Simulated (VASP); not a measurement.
# Cu3Pt (Pm-3m) in VASP: a series of runs

Runs on Cu3Pt. Level: r2SCAN. Tasks: relaxation of cell and atoms, single point.

All numbers are computed with VASP 6.6.1; they aren't measurements. Logs are shortened: lines on timing, memory, paths and dates and some standing lists are left out, and cuts for length are marked.

## (1) The cell of the first run

The structure is cubic, space group Pm-3m (No. 221). The conventional cell has a = 3.601 Å, b = 3.601 Å, c = 3.601 Å, α = 90.00°, β = 90.00°, γ = 90.00°. Cu (site symmetry 4/mmm) has 8 Cu at 2.55 Å and 4 Pt at 2.55 Å within 3.4 Å. Pt (site symmetry m-3m) has 12 Cu at 2.55 Å within 3.4 Å.

## (2) Relaxation of cell and atoms, r2SCAN, target pressure 15 GPa, at which the enthalpy is minimised

File POSCAR:

```
Cu3Pt
1.0
    3.6008795821      0.0000000000      0.0000000000
    0.0000000000      3.6008795821      0.0000000000
    0.0000000000      0.0000000000      3.6008795821
Cu Pt
3 1
Direct
    0.0000000000      0.5000000000      0.5000000000
    0.5000000000      0.0000000000      0.5000000000
    0.5000000000      0.5000000000      0.0000000000
    0.0000000000      0.0000000000      0.0000000000
```

File INCAR.step1:

```
SYSTEM = Cu3Pt
PREC = Accurate ; ENCUT = 600
ISMEAR = 0 ; SIGMA = 0.1
LREAL = .False. ; LASPH = .True.
NELM = 60 ; GGA = PE
ALGO = Normal ; EDIFF = 1E-4
LWAVE = .True. ; LCHARG = .False.
```

File INCAR.step2:

```
SYSTEM = Cu3Pt
PREC = Accurate ; ENCUT = 600
EDIFF = 1E-6 ; ISMEAR = 0
SIGMA = 0.1 ; LREAL = .False.
LASPH = .True. ; NELM = 60
ALGO = Normal ; ISIF = 3
LWAVE = .False. ; LCHARG = .False.
METAGGA = R2SCAN ; LMIXTAU = .True.
IBRION = 2 ; NSW = 70
EDIFFG = -0.008 ; PSTRESS = 150.0
ISTART = 1
```

File KPOINTS:

```
regular mesh
0
Gamma
  12 12 12
  0 0 0
```

Potentials or basis: VASP PAW PBE potentials, release 64 (Cu, Pt).

Launch:

```bash
cat potpaw_PBE.64/Cu/POTCAR potpaw_PBE.64/Pt/POTCAR > POTCAR
cp INCAR.step1 INCAR
mpirun -np 1 vasp_std > vasp.out
cp INCAR.step2 INCAR
mpirun -np 1 vasp_std > vasp.out
```

OUTCAR:

```text
SYSTEM = Cu3Pt
   PREC = Accurate
   ENCUT = 600
   EDIFF = 1E-6
   ISMEAR = 0
   LREAL = .False.
   LASPH = .True.
   NELM = 60
   ISIF = 3
   METAGGA = R2SCAN
   IBRION = 2
   NSW = 70
   EDIFFG = -0.008
   PSTRESS = 150.0
   ISTART = 1

 ion  position               nearest neighbor table
   1  0.000  0.500  0.500-   2 2.55   3 2.55   4 2.55   3 2.55   4 2.55   2 2.55   4 2.55   4 2.55
                             2 2.55   3 2.55   3 2.55   2 2.55
   2  0.500  0.000  0.500-   1 2.55   3 2.55   4 2.55   3 2.55   4 2.55   1 2.55   3 2.55   3 2.55
                             1 2.55   4 2.55   4 2.55   1 2.55
   3  0.500  0.500  0.000-   1 2.55   2 2.55   4 2.55   1 2.55   2 2.55   2 2.55   4 2.55   2 2.55
                             1 2.55   4 2.55   1 2.55   4 2.55
   4  0.000  0.000  0.000-   1 2.55   2 2.55   3 2.55   1 2.55   2 2.55   1 2.55   3 2.55   1 2.55
                             2 2.55   3 2.55   2 2.55   3 2.55

  LATTYP: Found a simple cubic cell.
 ALAT       =     3.6008795821

  Lattice vectors:

 A1 = (   3.6008795821,   0.0000000000,   0.0000000000)
 A2 = (   0.0000000000,   3.6008795821,   0.0000000000)
 A3 = (   0.0000000000,   0.0000000000,   3.6008795821)

Analysis of symmetry for initial positions (statically):
=====================================================================
 Subroutine PRICEL returns:
 Original cell was already a primitive cell.

 Routine SETGRP: Setting up the symmetry group for a
 simple cubic supercell.

 Subroutine GETGRP returns: Found 48 space group operations
 (whereof 48 operations were pure point group operations)
 out of a pool of 48 trial point group operations.

The static configuration has the point symmetry O_h .

Analysis of symmetry for dynamics (positions and initial velocities):
=====================================================================
 Subroutine PRICEL returns:
 Original cell was already a primitive cell.

 Routine SETGRP: Setting up the symmetry group for a
 simple cubic supercell.

 Subroutine GETGRP returns: Found 48 space group operations
 (whereof 48 operations were pure point group operations)
 out of a pool of 48 trial point group operations.

The dynamic configuration has the point symmetry O_h .

 Subroutine INISYM returns: Found 48 space group operations
[... 103 lines left out ...]
   EDIFFG = -.8E-02   stopping-criterion for IOM
   NSW    =     70    number of steps for IOM
   IBRION =      2    ionic relax: 0-MD 1-quasi-New 2-CG
   NFREE  =      1    steps in history (QN), initial steepest desc. (CG)
   ISIF   =      3    stress and relaxation
   ISYM   =      2    0-nonsym 1-usesym 2-fastsym
   POTIM  = 0.5000    time-step for ionic-motion
   TEBEG  =    0.0;   TEEND  =   0.0 temperature during run
   PSTRESS=  150.0 pullay stress
   NELECT =      43.0000    total number of electrons
   NUPDOWN=      -1.0000    fix difference up-down
   EMIN   =  10.00;   EMAX   =-10.00  energy-range for DOS
   EFERMI =   0.00;   METHOD = LEGACY
   ISMEAR =     0;   SIGMA  =   0.10  broadening in eV -4-tet -1-fermi 0-gaus
   EFERMI_NEDOS =   21; number of points for ismear=-14 and -15
   IALGO  =     38    algorithm
   IMIX   =      4    mixing-type and parameters
     AMIX     =   0.40;   BMIX     =  1.00
     AMIX_MAG =   1.60;   BMIX_MAG =  1.00
  volume/ion in A,a.u.               =      11.67        78.77
  Fermi-wavevector in a.u.,A,eV,Ry     =   1.592780  3.009917 34.517263  2.536947
  Thomas-Fermi vector in A             =   2.691112
   LORBIT       =      0    0 simple, 1 ext, 2 COOP (PROOUT), +10 PAW based schemes
   METAGGA = R2SCAN    functional components
   LHFCALC =     F    Hartree Fock is set to
   AEXX    =    0.0000 exact exchange contribution
   IVDW    =     0    specifies the selected vdW correction
   LEPSILON=     F    determine dielectric tensor
   LRPA    =     F    only Hartree local field effects (RPA)
 conjugate gradient relaxation of ions
 non-spin polarized calculation
 Gauss-broadening in eV      SIGMA  =   0.10
  energy-cutoff  :      600.00
  volume of cell :       46.69
 maximum number of plane-waves:      1596
 NGX is ok and might be reduce to    30
   NGX = 15   NGY = 15   NGZ = 15

--------------------------------------- Ionic step        1  -------------------------------------------

 number of electron      42.9999976 magnetization

 Free energy of the ion-electron system (eV)
  ---------------------------------------------------
  ext. energy  EPLUGINS =         0.00000000
  ---------------------------------------------------
  free energy    TOTEN  =       -84.46412167 eV

  energy without entropy =      -84.45765066  energy(sigma->0) =      -84.46088616

------------------------ aborting loop because EDIFF is reached ----------------------------------------

  FORCE on cell =-STRESS in cart. coord.  units (eV):
  Direction    XX          YY          ZZ          XY          YZ          ZX
  --------------------------------------------------------------------------------------
  -------------------------------------------------------------------------------------
  Total        4.7701783      4.7701783      4.7701783     -0.0000000     -0.0000000      0.0000000
  in kB      163.6889624    163.6889624    163.6889624     -0.0000000     -0.0000000      0.0000000
  external PRESSURE =      13.6889624 kB  Pullay stress =     150.0000000 kB
[... 67 lines left out ...]
--------------------------------------- Ionic step        3  -------------------------------------------

 number of electron      42.9999977 magnetization

 Free energy of the ion-electron system (eV)
  ---------------------------------------------------
  ext. energy  EPLUGINS =         0.00000000
  ---------------------------------------------------
  free energy    TOTEN  =       -84.48924474 eV

  energy without entropy =      -84.48275598  energy(sigma->0) =      -84.48600036

 E-fermi :   9.1765     XC(G=0): -14.4710

 val. band max:        9.1604797292   @ k =   0.5000   0.5000   0.0000
 cond. band min:       9.1835062966   @ k =   0.4167   0.3333   0.0833
 fundamental gap:      0.0230265674
 Fermi energy:         9.1765283137

 k-point     1 :       0.0000    0.0000    0.0000
  band No.  band energies     occupation
      1      -0.9952      2.00000
      2       2.9213      2.00000
      3       2.9213      2.00000
      4       3.9152      2.00000
      5       3.9152      2.00000
      6       3.9152      2.00000
[... 661 lines left out ...]
     24      12.9269      0.00000
     25      17.8576      0.00000

 [... further k-points ...]

------------------------ aborting loop because EDIFF is reached ----------------------------------------

  FORCE on cell =-STRESS in cart. coord.  units (eV):
  Direction    XX          YY          ZZ          XY          YZ          ZX
  --------------------------------------------------------------------------------------
  -------------------------------------------------------------------------------------
  Total        4.3746620      4.3746620      4.3746620      0.0000000      0.0000000      0.0000000
  in kB      149.2973333    149.2973333    149.2973333      0.0000000      0.0000000      0.0000000
  external PRESSURE =      -0.7026667 kB  Pullay stress =     150.0000000 kB
[... 23 lines left out ...]
  energy  without entropy=      -84.4827559847  energy(sigma->0) =      -84.48600036

  enthalpy is  TOTEN    =       -80.0939934378 eV   P V=        4.3952513021

 reached required accuracy - stopping structural energy minimisation
```

OUTCAR.step1:

```text
SYSTEM = Cu3Pt
   PREC = Accurate
   ENCUT = 600
   ISMEAR = 0
   LREAL = .False.
   LASPH = .True.
[... 905 lines left out ...]
      1.80044      0.00000      1.80044         0.000000      0.000000      0.000000
      1.80044      1.80044      0.00000         0.000000      0.000000      0.000000
      0.00000      0.00000      0.00000         0.000000      0.000000      0.000000
 -----------------------------------------------------------------------------------
    total drift:                                0.000000      0.000000     -0.000000

  FREE ENERGIE OF THE ION-ELECTRON SYSTEM (eV)
  ---------------------------------------------------
  free  energy   TOTEN  =       -17.5068742477 eV

  energy  without entropy=      -17.4999359892  energy(sigma->0) =      -17.50340512
```

OSZICAR.step1:

```text
N       E                     dE             d eps       ncg     rms          rms(c)
DAV:   1     0.355872915162E+03    0.35587E+03   -0.21822E+04  4376   0.316E+03
DAV:   2     0.165577103230E+02   -0.33932E+03   -0.33269E+03  4203   0.478E+02
DAV:   3    -0.194672737205E+02   -0.36025E+02   -0.34838E+02  5647   0.191E+02
DAV:   4    -0.206370522826E+02   -0.11698E+01   -0.11637E+01  5976   0.384E+01
DAV:   5    -0.206496137058E+02   -0.12561E-01   -0.12555E-01  6312   0.356E+00    0.198E+01
DAV:   6    -0.200172867471E+02    0.63233E+00   -0.41830E+01  4815   0.177E+02    0.109E+01
DAV:   7    -0.175600770463E+02    0.24572E+01   -0.15701E+01  5399   0.107E+02    0.458E+00
DAV:   8    -0.175383926703E+02    0.21684E-01   -0.69281E-01  5853   0.905E+00    0.229E+00
DAV:   9    -0.175088459660E+02    0.29547E-01   -0.10537E-01  7324   0.646E+00    0.341E-01
DAV:  10    -0.175074735961E+02    0.13724E-02   -0.19457E-02  6528   0.226E+00    0.230E-01
DAV:  11    -0.175069100974E+02    0.56350E-03   -0.23433E-03  5756   0.138E+00    0.755E-02
DAV:  12    -0.175068742477E+02    0.35850E-04   -0.59941E-04  4820   0.262E-01
   1 F= -.17506874E+02 E0= -.17503405E+02  d E =-.693826E-02
```

Wall time 9.7 min (1 thread of Intel Xeon 6975P-C (Granite Rapids), shared host); peak memory 0.27 GiB.

Results:

- Free energy: -84.4892 eV
- Relaxed volume: 11.74 Å³/atom
- Relaxed cell: a = 3.607 Å, b = 3.607 Å, c = 3.607 Å, α = 90.00°, β = 90.00°, γ = 90.00°
- Space group after relaxing (to 0.1 Å): Pm-3m (No. 221)
- Energy change on relaxing (the run minimises the enthalpy): -6.3 meV/atom
- Ionic steps: 3
- Pressure after relaxing: 14.9 GPa
- Band gap on the k mesh: zero (an odd number of electrons rules out a gap without spin polarisation)

The path:
| step | energy change (eV) | largest force (eV/Å) | pressure (GPa) | volume (Å³) |
| --- | --- | --- | --- | --- |
| 1 | 0.0000 | 0.0000 | 16.37 | 46.69 |
| 2 | -0.0615 | 0.0000 | 12.69 | 47.37 |
| 3 | -0.0251 | 0.0000 | 14.93 | 46.95 |

Final structure:
```cif
data_structure
_symmetry_space_group_name_H-M 'P 1'
_symmetry_Int_Tables_number 1
_cell_length_a 3.6075
_cell_length_b 3.6075
_cell_length_c 3.6075
_cell_angle_alpha 90.000
_cell_angle_beta 90.000
_cell_angle_gamma 90.000
_cell_volume 46.95
loop_
_atom_site_label
_atom_site_type_symbol
_atom_site_fract_x
_atom_site_fract_y
_atom_site_fract_z
_atom_site_occupancy
Cu1 Cu 0.00000 0.50000 0.50000 1
Cu2 Cu 0.50000 0.00000 0.50000 1
Cu3 Cu 0.50000 0.50000 0.00000 1
Pt1 Pt 0.00000 0.00000 0.00000 1
```

Caveat: the cell is relaxed towards a set pressure, so the run minimises the enthalpy, not the energy; the PAW data sets were made with another functional, which shifts forces and pressure a little; spin-orbit coupling is left out, which moves the levels of the heavy elements.

(Continued in part 2 of 2.)

The gap in the log of VASP goes by the Fermi energy; the results here count the filled bands.